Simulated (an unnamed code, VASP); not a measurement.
# AlRu in two plane-wave programs

One calculation is typed for both programs; each brings its own data sets. How far apart do they land? The cell is taken from a series of runs on this material, whose earlier steps may have relaxed, scaled, displaced or heated it; both programs get it as it stands.

Method: plane waves, with VASP 6.6.1 beside it; LDA, in the unnamed code.

## 1. The starting structure

The structure is tetragonal, space group P4/mmm (No. 123). The conventional cell has a = 2.926 Å, b = 2.926 Å, c = 3.042 Å, α = 90.00°, β = 90.00°, γ = 90.00°. Nearest to Al lie 8 Ru at 2.57 Å. Nearest to Ru lie 8 Al at 2.57 Å. Farther neighbours are not listed.

## 2. The unnamed code: zone-centre phonons, LDA

The unnamed code runs on its PAW soft_1 files.

Second derivatives magnify differences that forces hide, and they need a tight electronic threshold.

input.yaml reads:

```yaml
crystal:
  lattice:
    - [2.9258188954, 0.0, 0.0]
    - [0.0, 2.9258188954, 0.0]
    - [0.0, 0.0, 3.0422475132]
  atoms:
    - { symbol: Al, position: [0.0, 0.0, 0.0] }
    - { symbol: Ru, position: [0.5, 0.5, 0.5] }
kpoints:
  mp_grid: { grid: [16, 16, 16] }
hamiltonian:
  xc: lda
  pseudopotentials: { kind: paw, paw: { folder: soft_1 }, xc_functional: pbe }
scf:
  occupations: { method: methfessel_paxton, width: 0.2 }
output:
  eigenvalues: true
phonons:
  method: dfpt
```

Started as:

```console
$ dft run input.yaml --threads 4 --pin off --max-ram 10240MiB --backend cpu --events-out ev --progress --plain --runs-dir out
```

Numbers of over 12 decimals in the logs are rounded to 6 here.

The program printed:

```text
zone centre: on kpoints.mp_grid the ground state, and the responses unless they are solved on pairs of k-points, stand on 729 of the mesh's 4096 k-points, reduced under 8 symmetry operations, with k and −k counted as one. Each operation leaves every solved displacement unchanged or reverses it
Engine: dft, aarch64-unknown-linux-gnu
Pseudopotentials: kind: paw
Pseudopotential: Al, paw, valence charge 3, recommended cutoff 420 eV (normal), soft_1/Al.paw
Pseudopotential: Ru, paw, valence charge 16, recommended cutoff 420 eV (normal), soft_1/Ru.paw
Functional definition: SPW92
  exchange = slater_x
  correlation = pw_c
Crystal: 2 atoms, lattice volume = 26.043 Å³
Basis set: ecut = 420 eV, 495 PW (Γ), exchange–correlation on 40×40×48 points (8 copies of the dense FFT grid, shifted against one another)
Bands: 14, of which v1, the nominal top of the filled ones, is band 10 counted from 1 (9 counted from 0)
Symmetry: 16 space group operations
k-points: 729 of 4096 (irreducible under 8 space group operations)
Non-local potential: Al, projectors of the file, l = 0: 2, l = 1: 2, l = 2: 1
Non-local potential: Ru, projectors of the file, l = 0: 3, l = 1: 2, l = 2: 2, l = 3: 1
PAW form: soft (Blöchl's): semilocal exchange-correlation on the pseudo side does not see the compensation charge
PAW frozen core: Al, regenerated for the run's functional, and the local potential with it (the file was generated under x = pbe(κ = 0.804, μ = 0.219515), c = pbe(β = 0.066725))
PAW frozen core: Ru, regenerated for the run's functional, and the local potential with it (the file was generated under x = pbe(κ = 0.804, μ = 0.219515), c = pbe(β = 0.066725))
PAW one-centre angular grid: Al, 110 points (default); XC on 64 Gauss nodes
PAW one-centre angular grid: Ru, 590 points (default); XC on 64 Gauss nodes
Initial density: superposition of atomic densities (chi_scale 0.1, normalization cell, long waves kept (reshape's long-wave potential 0.00 eV rms))
Initial wavefunctions: pseudopotential atomic-orbital guess
Functional: x = slater, c = lda
SCF iter   1: F=—  HF=-6273.536386 eV  |F-HF|=—  |Δ(HF+E_count)|=         —  Δρ=1.17e-1  dr2=4.18e0  ethr=3.10e-3  ⟨swp⟩=4.7  Hψ=49455  notcnv=0
preconditioner: auto → none  [metal: Δε(μ)=0.005 eV  Ē_g=8.956 eV  σ=0.200 eV  W_gap=0.02  n_scr=6 (ndim 8)  ℏωp=24.1 eV  f_vac=0.000  D(μ)=1.39/eV (n_scr^D=18)  sad-step TF]
SCF iter   2: F=—  HF=-6272.845237 eV  |F-HF|=—  |Δ(HF+E_count)|=   6.91e-1  S|Δr|=    0.00e0  Δρ=6.89e-2  dr2=1.53e0  ethr=3.10e-3  ⟨swp⟩=2.9  Hψ=23047  notcnv=0  defer=57
SCF iter   3: F=—  HF=-6272.482412 eV  |F-HF|=—  |Δ(HF+E_count)|=   3.63e-1  S|Δr|=    0.00e0  Δρ=4.03e-3  dr2=4.42e-3  ethr=3.10e-3  ⟨swp⟩=2.1  Hψ=16824  notcnv=0  defer=57
SCF iter   4: F=—  HF=-6272.481812 eV  |F-HF|=—  |Δ(HF+E_count)|=   6.00e-4  S|Δr|=    0.00e0  Δρ=5.17e-4  dr2=1.90e-5  ethr=2.33e-5  ⟨swp⟩=1.2  Hψ=16387  notcnv=0  defer=57
SCF iter   5: F=—  HF=-6272.481822 eV  |F-HF|=—  |Δ(HF+E_count)|=   1.06e-5  S|Δr|=    0.00e0  Δρ=1.54e-4  dr2=4.88e-6  ethr=9.99e-8  ⟨swp⟩=2.1  Hψ=16642  notcnv=0  defer=57
SCF iter   6: F=—  HF=-6272.481821 eV  |F-HF|=—  |Δ(HF+E_count)|=   1.77e-6  S|Δr|=    0.00e0  Δρ=3.35e-5  dr2=1.34e-7  ethr=2.57e-8  ⟨swp⟩=2.7  Hψ=17113  notcnv=0  defer=57
SCF iter   7: F=—  HF=-6272.481822 eV  |F-HF|=—  |Δ(HF+E_count)|=   1.05e-6  S|Δr|=    0.00e0  Δρ=5.89e-6  dr2=5.88e-9  ethr=7.03e-10  ⟨swp⟩=2.6  Hψ=17620  notcnv=0  defer=57
SCF iter   8: F=—  HF=-6272.481822 eV  |F-HF|=—  |Δ(HF+E_count)|=   1.63e-9  S|Δr|=    0.00e0  Δρ=4.19e-7  dr2=1.36e-11  ethr=3.10e-11  ⟨swp⟩=2.7  Hψ=15964  notcnv=0  defer=57
SCF iter   9: F=-6272.481822 eV  HF=-6272.481822 eV  |F-HF|=1.82e-12  |Δ(HF+E_count)|=  7.28e-12  S|Δr|=    0.00e0  Δρ=5.30e-8  dr2=3.31e-13  ethr=1.00e-12  ⟨swp⟩=5.4  Hψ=37735  notcnv=0
SCF 1 converged in 9 iterations: F = -6272.481822 eV  dr2 = 3.31e-13
  greatest PAW one-centre occupation: 1.000 electrons in one spin orbital (limit 2), on the Ru atom at site 1 (counted from 0), in its partial waves of l = 0
DFPT response loops at Γ: preconditioner auto → Kerker (q_TF=auto, 2.589 Å⁻¹) (partly filled bands, converged f_vac=0.000); β = 1.00, the filter's whole step (`scf.mixing.beta` (0.50) is not read by the response loops under this deck's `scf.mixing.preconditioner`; to damp them name `kerker` or `kerker_dos`, under which they read `scf.mixing.beta`, and type it under 1.00, their step now; both keys bind the ground state too); Broyden in place of MSR1
SCF converged after 9 iterations
Stability not checked: this state was not tested for a lower state beside it, because cold or Methfessel-Paxton smearing, or corrected tetrahedra, fill the levels in a way that the test cannot read (fill_not_monotonic; see scf.lower_state_search)
Free energy (F): -6272.481822 eV
Harris-Foulkes:  -6272.481822 eV  (|F-HF|=1.82e-12)
Internal energy: -6272.480376 eV  (E = F + TS)
E sigma→0 (E₀):  -6272.481460 eV
Entropy (-TS):   -0.001445 eV (-0.723 meV/atom)
Fermi energy:    16.284461 eV
--- Per-component energies (eV) ---
  E_band       = -117.182317
  E_kinetic    = 489.685209
  E_local      = -1792.269223  (includes V_loc(G=0)·N_el)
  E_nonlocal   = 431.832726
  E_hartree    = 648.235539
  E_xc         = -208.854335
  E_vxc        = -247.111856  (∫ρ·V_xc dr)
  E_paw        = -3829.044974  (= ΣΔE_a)
  E_vpaw       = -295.790872  (= ΣTr[D̂ρ^β])
  E_aug_tail   = 0.000599  (compensation charges beyond the density's cutoff)
  E_ewald      = -2012.693318
  E_core_change = 0.627401  (= ΣΔE_core)
  E_smearing   = -0.001445  (= −TS)
  E_closure    = -0.000000  (closes the sum)
  Σ components = -6272.481822   (vs F -6272.481822, Δ=0.00e0)
--- Band table (eV; the first three rows and the last of 729) ---
  k-point 0: bands = [... 6 lower, 12.5275, 16.3865, 16.3865, 16.6327, 21.6390, 22.8260, 22.8260, 27.3136]
  k-point 1: bands = [... 6 lower, 12.5514, 16.3035, 16.3035, 16.6407, 21.3239, 22.9698, 22.9698, 27.1305]
  k-point 2: bands = [... 6 lower, 12.6207, 16.0820, 16.0820, 16.6636, 20.5818, 23.3725, 23.3725, 26.6457]
  k-point 728: bands = [... 6 lower, 11.5212, 17.7890, 18.0992, 18.9271, 20.2808, 20.5302, 20.5302, 24.8953]
--- Phonons (Γ-DFPT): 4 representative perturbations + reference, on 729 of 4096 k-points (Σ response iterations 12) ---
  k mesh reduced under 8 symmetry operations, with k and −k counted as one. Each operation leaves every solved displacement unchanged or reverses it
  ASR residual: 5.743e-5 → 0.000e0 eV/Å²; symmetrization residual: 2.636e-6 eV/Å²
  ASR residual per site (eV/Å²): 1.63e-5 5.74e-5
  Γ frequencies (cm⁻¹): 0.00 0.00 0.00 314.62 314.62 323.73
  non-analytic LO–TO correction: not included (Born effective charges unavailable; polar crystals: no LO–TO splitting at Γ)
```

It took 24 s on 4 threads of Arm Neoverse V1, shared host; peak memory 0.94 GiB.

(Continued in part 2 of 2.)

[Lines on the potential files, build, host, timing and source positions are cut from VASP's logs without a mark.]

[Logs are printed without paths, hosts, clocks, repeated set-up lines and the standing remarks that a program may print on its own settings, such as how far it seeks lower states.]

[Hosts, paths, dates, database ids (printed as entryN), source tags and the programs' standing remarks are cut or masked in the printed files.]

[VASP runs that did not converge can be left out without a line of their own.]
